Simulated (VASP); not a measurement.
# CaHg (Pm-3m) in VASP: notebook

CaHg is run at these levels: PBEsol; tasks: relaxation of cell and atoms.

Program: VASP 6.6.1. These are calculated values, not measurements. Logs are shortened: lines on timing, memory, paths and dates and some standing lists are left out, and cuts for length are marked.

## (1) The cell of the first run

It takes space group Pm-3m (No. 221, cubic). The conventional cell has a = 3.720 Å, b = 3.720 Å, c = 3.720 Å, α = 90.00°, β = 90.00°, γ = 90.00°. Within 4.2 Å of Ca (site symmetry m-3m) lie 8 Hg at 3.22 Å and 6 Ca at 3.72 Å. Hg (site symmetry m-3m) has 8 Ca at 3.22 Å and 6 Hg at 3.72 Å within 4.2 Å.

## (2) Relaxation of cell and atoms, PBEsol, target pressure 1 GPa, at which the enthalpy is minimised

The input, INCAR:

```
ALGO = Normal
EDIFF = 1E-6
EDIFFG = -0.002
ENCUT = 600
GGA = PS
IBRION = 2
ISIF = 3
ISMEAR = -1
LASPH = T
LCHARG = F
LREAL = F
LWAVE = F
NELM = 80
NSW = 100
PREC = Accurate
PSTRESS = 10.0
SIGMA = 0.1
```

The input, KPOINTS:

```
k-points
0
Gamma
  12 12 12
```

The input, POSCAR:

```
CaHg
1.0
    3.7199558836      0.0000000000      0.0000000000
    0.0000000000      3.7199558836      0.0000000000
    0.0000000000      0.0000000000      3.7199558836
Ca Hg
1 1
Direct
    0.0000000000      0.0000000000      0.0000000000
    0.5000000000      0.5000000000      0.5000000000
```

Potentials or basis: VASP PAW PBE potentials, release 64 (Ca_sv, Hg).

Run with:

```bash
> cat potpaw_PBE.64/Ca_sv/POTCAR potpaw_PBE.64/Hg/POTCAR > POTCAR
> mpirun -np 1 vasp_std > vasp.out
```

OUTCAR:

```text
EDIFF = 1E-6
   EDIFFG = -0.002
   ENCUT = 600
   GGA = PS
   IBRION = 2
   ISIF = 3
   ISMEAR = -1
   LASPH = T
   LREAL = F
   NELM = 80
   NSW = 100
   PREC = Accurate
   PSTRESS = 10.0

 ion  position               nearest neighbor table
   1  0.000  0.000  0.000-   2 3.22   2 3.22   2 3.22   2 3.22   2 3.22   2 3.22   2 3.22   2 3.22

   2  0.500  0.500  0.500-   1 3.22   1 3.22   1 3.22   1 3.22   1 3.22   1 3.22   1 3.22   1 3.22

  LATTYP: Found a simple cubic cell.
 ALAT       =     3.7199558836

  Lattice vectors:

 A1 = (   3.7199558836,   0.0000000000,   0.0000000000)
 A2 = (   0.0000000000,   3.7199558836,   0.0000000000)
 A3 = (   0.0000000000,   0.0000000000,   3.7199558836)

Analysis of symmetry for initial positions (statically):
=====================================================================
 Subroutine PRICEL returns:
 Original cell was already a primitive cell.

 Routine SETGRP: Setting up the symmetry group for a
 simple cubic supercell.

 Subroutine GETGRP returns: Found 48 space group operations
 (whereof 48 operations were pure point group operations)
 out of a pool of 48 trial point group operations.

The static configuration has the point symmetry O_h .

Analysis of symmetry for dynamics (positions and initial velocities):
=====================================================================
 Subroutine PRICEL returns:
 Original cell was already a primitive cell.

 Routine SETGRP: Setting up the symmetry group for a
 simple cubic supercell.

 Subroutine GETGRP returns: Found 48 space group operations
 (whereof 48 operations were pure point group operations)
 out of a pool of 48 trial point group operations.

The dynamic configuration has the point symmetry O_h .

 Subroutine INISYM returns: Found 48 space group operations
 (whereof 48 operations are pure point group operations),
 and found     1 'primitive' translations

----------------------------------------------------------------------------------------

                                     Primitive cell

  volume of cell :      51.4770

  direct lattice vectors                    reciprocal lattice vectors
     3.719955884  0.000000000  0.000000000     0.268820392  0.000000000  0.000000000
     0.000000000  3.719955884  0.000000000     0.000000000  0.268820392  0.000000000
     0.000000000  0.000000000  3.719955884     0.000000000  0.000000000  0.268820392

  length of vectors
     3.719955884  3.719955884  3.719955884     0.268820392  0.268820392  0.268820392

  position of ions in fractional coordinates (direct lattice)
     0.000000000  0.000000000  0.000000000
     0.500000000  0.500000000  0.500000000

  ion indices of the primitive-cell ions
   primitive index   ion index
                 1           1
                 2           2

----------------------------------------------------------------------------------------

 KPOINTS: k-points

Automatic generation of k-mesh.
 Grid dimensions read from file:
 generate k-points for:   12   12   12

 Generating k-lattice:

  Cartesian coordinates                     Fractional coordinates (reciprocal lattice)
     0.022401699  0.000000000  0.000000000     0.083333333  0.000000000  0.000000000
     0.000000000  0.022401699  0.000000000     0.000000000  0.083333333  0.000000000
     0.000000000  0.000000000  0.022401699     0.000000000  0.000000000  0.083333333

  Length of vectors
     0.022401699  0.022401699  0.022401699

  Shift w.r.t. Gamma in fractional coordinates (k-lattice)
     0.000000000  0.000000000  0.000000000

 Subroutine IBZKPT returns following result:
 ===========================================

 Found     84 irreducible k-points:

 Following reciprocal coordinates:
            Coordinates               Weight
  0.000000  0.000000  0.000000      1.000000
  0.083333  0.000000  0.000000      6.000000
  0.166667  0.000000  0.000000      6.000000
  0.250000  0.000000  0.000000      6.000000
  0.333333  0.000000  0.000000      6.000000
  0.416667  0.000000  0.000000      6.000000
[... 16 lines left out ...]
  0.333333  0.333333  0.000000     12.000000
  0.416667  0.333333  0.000000     24.000000
 [... further k-points ...]
   k-points           NKPTS =     84   k-points in BZ     NKDIM =     84   number of bands    NBANDS=     15
   number of dos      NEDOS =    301   number of ions     NIONS =      2
   total plane-waves  NPLWV =  27000
   dimension x,y,z NGX =    30 NGY =   30 NGZ =   30
   dimension x,y,z NGXF=    60 NGYF=   60 NGZF=   60
   ions per type =               1   1
   NGX,Y,Z   is equivalent  to a cutoff of  13.41, 13.41, 13.41 a.u.
   NGXF,Y,Z  is equivalent  to a cutoff of  26.81, 26.81, 26.81 a.u.
 SYSTEM =  unknown system
   PREC   = accura    normal or accurate (medium, high low for compatibility)
   ISTART =      0    job   : 0-new  1-cont  2-samecut
   ICHARG =      2    charge: 1-file 2-atom 10-const
   ISPIN  =      1    spin polarized calculation?
   LNONCOLLINEAR =      F non collinear calculations
   LSORBIT =      F    spin-orbit coupling
   LASPH  =      T    aspherical Exc in radial PAW
   ENCUT  =  600.0 eV  44.10 Ry    6.64 a.u.   7.43  7.43  7.43*2*pi/ulx,y,z
   NELM   =     80;   NELMIN=  2; NELMDL= -5     # of ELM steps
   EDIFF  = 0.1E-05   stopping-criterion for ELM
   LREAL  =      F    real-space projection
   EDIFFG = -.2E-02   stopping-criterion for IOM
   NSW    =    100    number of steps for IOM
   IBRION =      2    ionic relax: 0-MD 1-quasi-New 2-CG
   NFREE  =      1    steps in history (QN), initial steepest desc. (CG)
   ISIF   =      3    stress and relaxation
   ISYM   =      2    0-nonsym 1-usesym 2-fastsym
   POTIM  = 0.5000    time-step for ionic-motion
   TEBEG  =    0.0;   TEEND  =   0.0 temperature during run
   PSTRESS=   10.0 pullay stress
   NELECT =      22.0000    total number of electrons
   NUPDOWN=      -1.0000    fix difference up-down
   EMIN   =  10.00;   EMAX   =-10.00  energy-range for DOS
   EFERMI =   0.00;   METHOD = LEGACY
   ISMEAR =    -1;   SIGMA  =   0.10  broadening in eV -4-tet -1-fermi 0-gaus
   EFERMI_NEDOS =   21; number of points for ismear=-14 and -15
   IALGO  =     38    algorithm
   IMIX   =      4    mixing-type and parameters
     AMIX     =   0.40;   BMIX     =  1.00
     AMIX_MAG =   1.60;   BMIX_MAG =  1.00
  volume/ion in A,a.u.               =      25.74       173.69
  Fermi-wavevector in a.u.,A,eV,Ry     =   1.233137  2.330291 20.689379  1.520626
  Thomas-Fermi vector in A             =   2.367879
   LORBIT       =      0    0 simple, 1 ext, 2 COOP (PROOUT), +10 PAW based schemes
   GGA     = PS    functional components
   LHFCALC =     F    Hartree Fock is set to
   AEXX    =    0.0000 exact exchange contribution
   IVDW    =     0    specifies the selected vdW correction
   LEPSILON=     F    determine dielectric tensor
   LRPA    =     F    only Hartree local field effects (RPA)
 conjugate gradient relaxation of ions
 non-spin polarized calculation
  energy-cutoff  :      600.00
  volume of cell :       51.48
 maximum number of plane-waves:      1751
 NGX is ok and might be reduce to    30
   NGX = 15   NGY = 15   NGZ = 15

--------------------------------------- Ionic step        1  -------------------------------------------

 number of electron      21.9999997 magnetization

 Free energy of the ion-electron system (eV)
  ---------------------------------------------------
  ext. energy  EPLUGINS =         0.00000000
  ---------------------------------------------------
  free energy    TOTEN  =        -3.95507421 eV

  energy without entropy =       -3.91655364  energy(sigma->0) =       -3.93581393

------------------------ aborting loop because EDIFF is reached ----------------------------------------

  FORCE on cell =-STRESS in cart. coord.  units (eV):
  Direction    XX          YY          ZZ          XY          YZ          ZX
  --------------------------------------------------------------------------------------
  -------------------------------------------------------------------------------------
  Total        0.0382482      0.0382482      0.0382482      0.0000000     -0.0000000      0.0000000
  in kB        1.1904410      1.1904410      1.1904410      0.0000000     -0.0000000      0.0000000
  external PRESSURE =      -8.8095590 kB  Pullay stress =      10.0000000 kB
[... 61 lines left out ...]
  enthalpy is  TOTEN    =        -3.6364944093 eV   P V=        0.3147581013

--------------------------------------- Ionic step        3  -------------------------------------------

 number of electron      21.9999999 magnetization

 Free energy of the ion-electron system (eV)
  ---------------------------------------------------
  ext. energy  EPLUGINS =         0.00000000
  ---------------------------------------------------
  free energy    TOTEN  =        -3.95167477 eV

  energy without entropy =       -3.91383531  energy(sigma->0) =       -3.93275504

 E-fermi :   3.4185     XC(G=0): -10.1525

 val. band max:        3.4167416437   @ k =   0.3333   0.3333   0.3333
 cond. band min:       3.4247382556   @ k =   0.2500   0.0833   0.0000
 fundamental gap:      0.0079966119
 Fermi energy:         3.4185051361

 k-point     1 :       0.0000    0.0000    0.0000
  band No.  band energies     occupation
      1     -37.5787      2.00000
      2     -18.6286      2.00000
      3     -18.6286      2.00000
      4     -18.6286      2.00000
      5      -4.1828      2.00000
      6      -4.1828      2.00000
      7      -4.1370      2.00000
      8      -3.6292      2.00000
      9      -3.6292      2.00000
     10      -3.6292      2.00000
     11       5.2240      0.00000
     12       5.2240      0.00000
     13       8.0336      0.00000
     14       8.0336      0.00000
     15       8.0336      0.00000
[... 397 lines left out ...]
 k-point    24 :       0.4167    0.3333    0.0000
  band No.  band energies     occupation
      1     -37.5604      2.00000
      2     -18.7585      2.00000
      3     -18.7268      2.00000
      4     -18.6064      2.00000
      5      -4.0742      2.00000
      6      -4.0316      2.00000
      7      -3.8113      2.00000
      8      -3.7728      2.00000
      9      -3.4720      2.00000
     10      -1.1894      2.00000
     11       2.4157      1.99991
     12       3.6771      0.14004
     13       5.6280      0.00000
     14       6.8102      0.00000
     15       7.4391      0.00000

 [... further k-points ...]

------------------------ aborting loop because EDIFF is reached ----------------------------------------

  FORCE on cell =-STRESS in cart. coord.  units (eV):
  Direction    XX          YY          ZZ          XY          YZ          ZX
  --------------------------------------------------------------------------------------
  -------------------------------------------------------------------------------------
  Total        0.3148077      0.3148077      0.3148077      0.0000000      0.0000000     -0.0000000
  in kB        9.9885157      9.9885157      9.9885157      0.0000000      0.0000000     -0.0000000
  external PRESSURE =      -0.0114843 kB  Pullay stress =      10.0000000 kB
[... 17 lines left out ...]
  FREE ENERGIE OF THE ION-ELECTRON SYSTEM (eV)
  ---------------------------------------------------
  free  energy   TOTEN  =        -3.9516747698 eV

  energy  without entropy=       -3.9138353107  energy(sigma->0) =       -3.93275504

  enthalpy is  TOTEN    =        -3.6365051663 eV   P V=        0.3151696035

 reached required accuracy - stopping structural energy minimisation
```

Run time: 54 s. Hardware: 1 thread of Intel Xeon 6975P-C (Granite Rapids), shared host; peak memory 0.24 GiB.

What came out:

```yaml
Free_energy: -3.9517 eV
Relaxed_volume: 25.25 Å³/atom
Relaxed_cell: a = 3.696 Å, b = 3.696 Å, c = 3.696 Å, α = 90.00°, β = 90.00°, γ = 90.00°
Space_group_after_relaxing_to_0.1_Å: Pm-3m (No. 221)
Energy_change_on_relaxing_the_run_minimises_the_enthalpy: +1.7 meV/atom
Ionic_steps: 3
Pressure_after_relaxing: 1.0 GPa
Band_gap_on_the_k_mesh: zero (bands 11 and 12 overlap by 2.62 eV)
```

The path:
```csv
step,energy change (eV),largest force (eV/Å),pressure (GPa),volume (Å³)
1,0.0000,0.0000,0.12,51.48
2,0.0038,0.0000,1.06,50.43
3,0.0034,0.0000,1.00,50.50
```

Final structure:
```xyz
2
Lattice="3.6962 0.0000 0.0000 0.0000 3.6962 0.0000 0.0000 0.0000 3.6962" Properties=species:S:1:pos:R:3 pbc="T T T"
Ca    0.0000    0.0000    0.0000
Hg    1.8481    1.8481    1.8481
```

Caveat: the cell is relaxed towards a set pressure, so the run minimises the enthalpy, not the energy; the PAW data sets were made with another functional, which shifts forces and pressure a little; spin-orbit coupling is left out, which moves the levels of the heavy elements.

## (3) Relaxation of cell and atoms, PBEsol, target pressure 2 GPa, at which the enthalpy is minimised

The input, INCAR:

```
SYSTEM = CaHg
  PREC = Accurate
  ENCUT = 600
  EDIFF = 1E-6
  ISMEAR = -1
  SIGMA = 0.1
  LREAL = .FALSE.
  LASPH = .TRUE.
  NELM = 100
  ALGO = Normal
  ISIF = 3
  LWAVE = .FALSE.
  LCHARG = .FALSE.
  GGA = PS
  IBRION = 2
  NSW = 100
  EDIFFG = -0.002
  PSTRESS = 20.0
```

The input, KPOINTS:

```
Automatic mesh
0
G
  12 12 12
  0 0 0
```

POSCAR is that of step 2.

Potentials or basis: VASP PAW PBE potentials, release 64 (Ca_sv, Hg).

Run with:

```bash
> cat potpaw_PBE.64/Ca_sv/POTCAR potpaw_PBE.64/Hg/POTCAR > POTCAR
> mpirun -np 1 vasp_std > vasp.out
```

Wall time 2.2 min (1 thread of Intel Xeon 6975P-C (Granite Rapids), shared host); peak memory 0.24 GiB.

It converged, with:

```
Free energy                                                : -3.9421 eV
Relaxed volume                                             : 24.73 Å³/atom
Relaxed cell                                               : a = 3.671 Å, b = 3.671 Å, c = 3.671 Å, α = 90.00°, β = 90.00°, γ = 90.00°
Space group after relaxing (to 0.1 Å)                      : Pm-3m (No. 221)
Energy change on relaxing (the run minimises the enthalpy) : +6.5 meV/atom
Ionic steps                                                : 17
Pressure after relaxing                                    : 2.0 GPa
Band gap on the k mesh                                     : zero (bands 11 and 12 overlap by 2.68 eV)
```

Step by step:
```csv
step,energy change (eV),largest force (eV/Å),pressure (GPa),volume (Å³)
1,0.0000,0.0000,0.12,51.48
2,0.0157,0.0000,2.23,49.26
3,0.0128,0.0000,2.03,49.48
4,0.0124,0.0000,1.96,49.52
5,0.0124,0.0000,1.95,49.52
6,0.0124,0.0000,1.94,49.51
7,0.0124,0.0000,1.96,49.51
8,0.0124,0.0000,1.96,49.51
9,0.0124,0.0000,1.96,49.51
10,0.0124,0.0000,1.96,49.51
11,0.0124,0.0000,1.96,49.51
12,0.0124,0.0000,1.95,49.51
13,0.0124,0.0000,1.95,49.51
14,0.0125,0.0000,1.94,49.51
15,0.0126,0.0000,1.97,49.50
16,0.0127,0.0000,1.98,49.49
17,0.0130,0.0000,2.00,49.46
```

Final structure:
```
Ca Hg
1.0
     3.67080    0.00000    0.00000
     0.00000    3.67080    0.00000
     0.00000    0.00000    3.67080
Ca Hg
1 1
Direct
  0.00000 0.00000 0.00000
  0.50000 0.50000 0.50000
```

Levels at points of the mesh, in eV from the Fermi level:
```tsv
k point	band 7	band 8	band 9	band 10	band 11	band 12	band 13	band 14	band 15
(0.00, 0.00, 0.00)	-7.65	-7.08	-7.08	-7.08	1.82	1.82	4.69	4.69	4.69
(0.50, 0.00, 0.00)	-7.23	-7.23	-7.04	-4.94	-2.94	1.70	2.35	2.35	4.53
(0.50, 0.50, 0.00)	-7.30	-7.30	-6.74	-3.99	-0.47	-0.47	1.80	3.97	3.97
(0.50, 0.50, 0.50)	-7.47	-6.72	-6.72	-1.64	-0.86	-0.86	-0.86	5.44	5.44
```

Caveat: the cell is relaxed towards a set pressure, so the run minimises the enthalpy, not the energy; the PAW data sets were made with another functional, which shifts forces and pressure a little; spin-orbit coupling is left out, which moves the levels of the heavy elements.

## (4) Relaxation of cell and atoms, PBEsol, target pressure 4 GPa, at which the enthalpy is minimised

The input, INCAR:

```
SYSTEM = CaHg
ALGO = Normal ; EDIFF = 1E-6
EDIFFG = -0.002 ; ENCUT = 600
GGA = PS ; IBRION = 2
ISIF = 3 ; ISMEAR = -1
LASPH = .True. ; LCHARG = .False.
LREAL = .False. ; LWAVE = .False.
NELM = 100 ; NSW = 100
PREC = Accurate ; PSTRESS = 40.0
SIGMA = 0.1
```

The input, KPOINTS:

```
k-points
0
Gamma
  12 12 12
  0 0 0
```

POSCAR is that of step 3.

Run with:

```bash
> cat potpaw_PBE.64/Ca_sv/POTCAR potpaw_PBE.64/Hg/POTCAR > POTCAR
> mpirun -np 1 vasp_std > vasp.out
```

Run time: 2.6 min. Hardware: 1 thread of Intel Xeon 6975P-C (Granite Rapids), shared host; peak memory 0.25 GiB.

Results (log left out):

- Free energy: -3.9098 eV
- Relaxed volume: 23.86 Å³/atom
- Relaxed cell: a = 3.627 Å, b = 3.627 Å, c = 3.627 Å, α = 90.00°, β = 90.00°, γ = 90.00°
- Space group after relaxing (to 0.1 Å): Pm-3m (No. 221)
- Energy change on relaxing (the run minimises the enthalpy): +22.7 meV/atom
- Ionic steps: 17
- Pressure after relaxing: 4.0 GPa
- Band gap on the k mesh: zero (bands 11 and 12 overlap by 2.78 eV)

The path:
```
step  energy change (eV)  largest force (eV/Å)  pressure (GPa)  volume (Å³)
   1              0.0000                0.0000            0.12        51.48
   2              0.0665                0.0000            5.00        46.97
   3              0.0453                0.0000            4.01        47.73
   4              0.0435                0.0000            3.92        47.80
   5              0.0435                0.0000            3.91        47.80
   6              0.0436                0.0000            3.92        47.79
   7              0.0436                0.0000            3.92        47.79
   8              0.0436                0.0000            3.92        47.79
   9              0.0436                0.0000            3.92        47.79
  10              0.0437                0.0000            3.92        47.79
  11              0.0437                0.0000            3.91        47.79
  12              0.0437                0.0000            3.91        47.79
  13              0.0439                0.0000            3.93        47.78
  14              0.0441                0.0000            3.95        47.77
  15              0.0446                0.0000            3.96        47.75
  16              0.0456                0.0000            4.02        47.71
  17              0.0453                0.0000            4.01        47.72
```

Final structure:
```
Ca Hg
1.0
     3.62727    0.00000    0.00000
     0.00000    3.62727    0.00000
     0.00000    0.00000    3.62727
Ca Hg
1 1
Direct
  0.00000 0.00000 0.00000
  0.50000 0.50000 0.50000
```

Levels at points of the mesh, in eV from the Fermi level:
```
           k point  band 8  band 9  band 10  band 11  band 12  band 13  band 14  band 15
(0.00, 0.00, 0.00)   -7.15   -7.15    -7.15     1.84     1.84     4.81     4.81     4.81
(0.50, 0.00, 0.00)   -7.30   -7.10    -4.96    -3.02     1.68     2.37     2.37     4.64
(0.50, 0.50, 0.00)   -7.39   -6.78    -4.02    -0.47    -0.47     1.87     4.07     4.07
(0.50, 0.50, 0.50)   -6.76   -6.76    -1.54    -0.94    -0.94    -0.94     5.59     5.59
```

Caveat: the cell is relaxed towards a set pressure, so the run minimises the enthalpy, not the energy; the PAW data sets were made with another functional, which shifts forces and pressure a little; spin-orbit coupling is left out, which moves the levels of the heavy elements.

## (5) Summary

```csv
cell,gap on the mesh (eV),pressure (GPa)
relaxed to 1 GPa,none,1.0
relaxed to 2 GPa,none,2.0
relaxed to 4 GPa,none,4.0
```

Alike in all rows: task relaxation of cell and atoms; level PBEsol; potentials or basis VASP PAW PBE potentials, release 64 (Ca_sv, Hg); no spin polarisation; k mesh 12 × 12 × 12; cutoff (eV) 600; smearing fermi-dirac 0.1 eV.

Caveats: the cell is relaxed towards a set pressure, so the run minimises the enthalpy, not the energy; the PAW data sets were made with another functional, which shifts forces and pressure a little; spin-orbit coupling is left out, which moves the levels of the heavy elements.

Absolute energies hang on the potentials; compare differences alone.
